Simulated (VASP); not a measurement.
# Ta8O21 (a cell with a defect) in VASP: notebook, part 2 of 2

VASP 6.6.1. The steps go on from the part before.

## (4) Single point, PBEsol

Contents of INCAR:

```
ALGO = Normal
EDIFF = 1E-6
ENCUT = 520
GGA = PS
GGA_COMPAT = F
ISIF = 2
ISMEAR = -1
LASPH = T
LCHARG = F
LREAL = F
LWAVE = F
NBANDS = 127
NELECT = 216.0
NELM = 120
PREC = Accurate
SIGMA = 0.01
```

Contents of KPOINTS:

```
Automatic mesh
0
Gamma
  1 1 1
  0.25 0.25 0.25
```

Contents of POSCAR:

```
Ta8O21
1.0
    0.0000000000     11.9846651800      3.5696847700
    5.7020527300      0.0000000000      3.5696847700
    5.7020527300     11.9846651800      0.0000000000
Ta O
8 21
Direct
    0.0708862064      0.4033041239      0.7743773740
    0.6036313896      0.8863634818      0.2487005568
    0.3865094856      0.1131099808      0.7472329925
    0.9038106274      0.6113018681      0.2347651938
    0.2512781245      0.2413107491      0.3971822941
    0.7284390554      0.6904778312      0.9177622947
    0.2571885092      0.2501697358      0.1003512248
    0.7572165005      0.7619067133      0.5952811919
    0.3598278992      0.6349055938      0.5406152787
    0.8015057873      0.1786152109      0.0872316818
    0.2097986537      0.8016021373      0.9150422824
    0.6795201056      0.3255703243      0.4292725724
    0.3978100911      0.5781138978      0.2100647131
    0.9571694119      0.0358185488      0.6606737826
    0.0797745823      0.9289693915      0.3009427704
    0.5719027060      0.4436611977      0.7982170056
    0.3859725995      0.0419926407      0.3715847343
    0.9738327899      0.6559612605      0.8138274975
    0.0693121099      0.4106448359      0.2011827225
    0.5957874558      0.9442168735      0.6656914235
    0.1527412035      0.3193660297      0.5999928834
    0.6657642392      0.8189660217      0.0847585217
    0.3055650915      0.1907168253      0.9216441612
    0.8163021713      0.7062810119      0.4054965006
    0.2188962425      0.2284883595      0.7777566319
    0.7968762420      0.7657236399      0.1969637044
    0.2696380162      0.2496554563      0.2309216498
    0.7420477987      0.7636098003      0.7473516741
   -0.2935190921      0.4000021640      0.9573518217
```

The run is started by

```
$ cat potpaw_PBE.64/Ta_pv/POTCAR potpaw_PBE.64/O/POTCAR > POTCAR
$ mpirun -np 1 vasp_std > vasp.out
```

Run time: 7.5 min. Hardware: 1 thread of Intel Xeon 6975P-C (Granite Rapids), shared host; peak memory 0.96 GiB.

It converged, with:

```
Free energy   : -284.4352 eV
Largest force : 0.290 eV/Å
```

Forces on the atoms (eV/Å):
```
Ta  -0.025  0.112 -0.049
Ta   0.116  0.110  0.058
Ta  -0.165  0.019 -0.013
Ta  -0.167  0.027 -0.045
Ta  -0.004 -0.036  0.043
Ta   0.215 -0.040  0.190
Ta  -0.131 -0.008 -0.009
Ta  -0.175 -0.003 -0.031
O    0.026  0.071 -0.031
O    0.082  0.074 -0.009
O   -0.096 -0.007  0.019
O   -0.062 -0.037  0.004
O    0.130 -0.033 -0.019
O    0.037 -0.044 -0.128
O   -0.090  0.042  0.001
O   -0.074  0.016  0.005
O   -0.047  0.005 -0.029
O    0.138  0.015  0.117
O    0.137 -0.098  0.002
O    0.169 -0.117  0.027
O   -0.085 -0.094  0.031
O   -0.211 -0.167 -0.039
O    0.150  0.092  0.008
O    0.177  0.096  0.032
O    0.066 -0.124 -0.017
O    0.017 -0.086  0.023
O    0.041  0.100  0.005
O    0.061  0.080  0.006
O   -0.229  0.034 -0.155
```

Levels at points of the mesh, in eV from the Fermi level:
| k point | band 104 | band 105 | band 106 | band 107 | band 108 | band 109 | band 110 | band 111 | band 112 | band 113 |
| --- | --- | --- | --- | --- | --- | --- | --- | --- | --- | --- |
| (0.25, 0.25, 0.25) | -1.22 | -0.95 | -0.85 | -0.64 | -0.32 | 2.65 | 2.71 | 2.89 | 3.11 | 3.38 |

Caveat: the k points lie up to 1.07 Å⁻¹ apart; the cell carries a net charge on a neutralising background, which shifts energy and pressure; the cell is charged against a uniform background, so pressure and absolute levels hang on convention; the PAW data sets were made with another functional, which shifts forces and pressure a little; spin-orbit coupling is left out, which moves the levels of the heavy elements.

## (5) Single point, LDA

Contents of INCAR:

```
PREC = Accurate ; ENCUT = 520
EDIFF = 1E-6 ; ISMEAR = -1
SIGMA = 0.01 ; LREAL = F
LASPH = T ; NELM = 120
ALGO = Normal ; ISIF = 2
LWAVE = F ; LCHARG = F
GGA = CA ; NELECT = 216.0
NBANDS = 127 ; GGA_COMPAT = F
```

KPOINTS is that of step 4.

Contents of POSCAR:

```
Ta8O21
1.0
    0.0000000000     11.9846651800      3.5696847700
    5.7020527300      0.0000000000      3.5696847700
    5.7020527300     11.9846651800      0.0000000000
Ta O
8 21
Direct
    0.0708861900      0.4033041200      0.7743773600
    0.6036313900      0.8863634800      0.2487005900
    0.3865094800      0.1131099800      0.7472330400
    0.9038106600      0.6113019200      0.2347651900
    0.2512781300      0.2413106900      0.3971823100
    0.7284390500      0.6904778000      0.9177622600
    0.2571884300      0.2501697000      0.1003512800
    0.7572165100      0.7619067400      0.5952811600
    0.3598279800      0.6349056500      0.5406151800
    0.8015058400      0.1786151500      0.0872316700
    0.2097986400      0.8016020300      0.9150423100
    0.6795201200      0.3255703000      0.4292725400
    0.3978101100      0.5781139700      0.2100647100
    0.9571694400      0.0358185300      0.6606737200
    0.0797745200      0.9289693800      0.3009428100
    0.5719027100      0.4436613100      0.7982169700
    0.3859725800      0.0419927200      0.3715847200
    0.9738327000      0.6559612400      0.8138275700
    0.0693121600      0.4106448300      0.2011826800
    0.5957874000      0.9442168700      0.6656914400
    0.1527412500      0.3193660400      0.5999928400
    0.6657643400      0.8189660500      0.0847584200
    0.3055651000      0.1907168800      0.9216441200
    0.8163022100      0.7062810600      0.4054964500
    0.2188962400      0.2284883500      0.7777566400
    0.7968763400      0.7657236800      0.1969636300
    0.2696379900      0.2496555100      0.2309216500
    0.7420478400      0.7636098000      0.7473516200
   -0.2935191900      0.4000021700      0.9573518900
```

Potentials or basis: VASP PAW LDA potentials, release 64 (Ta_pv, O).

The run is started by

```
$ cat potpaw_LDA.64/Ta_pv/POTCAR potpaw_LDA.64/O/POTCAR > POTCAR
$ mpirun -np 1 vasp_std > vasp.out
```

Run time: 6.4 min. Hardware: 1 thread of Intel Xeon 6975P-C (Granite Rapids), shared host; peak memory 0.69 GiB.

It converged, with:

* Free energy: -296.3753 eV
* Largest force: 0.251 eV/Å

Forces on the atoms (eV/Å):
```
Ta  -0.027  0.149 -0.037
Ta   0.090  0.110  0.019
Ta  -0.133  0.042 -0.023
Ta  -0.124  0.028 -0.031
Ta  -0.010 -0.021 -0.038
Ta   0.201 -0.039  0.145
Ta  -0.091 -0.028 -0.018
Ta  -0.126 -0.024 -0.022
O   -0.032 -0.111 -0.011
O   -0.122 -0.089  0.022
O    0.145  0.067  0.016
O    0.113  0.088  0.005
O   -0.149  0.131 -0.011
O   -0.095  0.079 -0.053
O    0.128 -0.081  0.004
O    0.128 -0.066  0.003
O   -0.044 -0.066  0.040
O   -0.008 -0.105 -0.028
O    0.018 -0.113  0.031
O    0.063 -0.110  0.000
O   -0.028 -0.074  0.043
O   -0.180 -0.088 -0.055
O    0.049  0.093  0.011
O    0.056  0.110  0.027
O    0.060 -0.081  0.023
O    0.052 -0.036 -0.021
O    0.048  0.070  0.000
O   -0.011  0.089 -0.022
O    0.031  0.078 -0.018
```

Levels at points of the mesh, in eV from the Fermi level:
| k point | band 105 | band 106 | band 107 | band 108 | band 109 | band 110 | band 111 | band 112 |
| --- | --- | --- | --- | --- | --- | --- | --- | --- |
| (0.25, 0.25, 0.25) | -0.89 | -0.79 | -0.58 | -0.28 | 2.65 | 2.72 | 2.89 | 3.10 |

Caveat: the k points lie up to 1.07 Å⁻¹ apart; the cell carries a net charge on a neutralising background, which shifts energy and pressure; the cell is charged against a uniform background, so pressure and absolute levels hang on convention; spin-orbit coupling is left out, which moves the levels of the heavy elements.
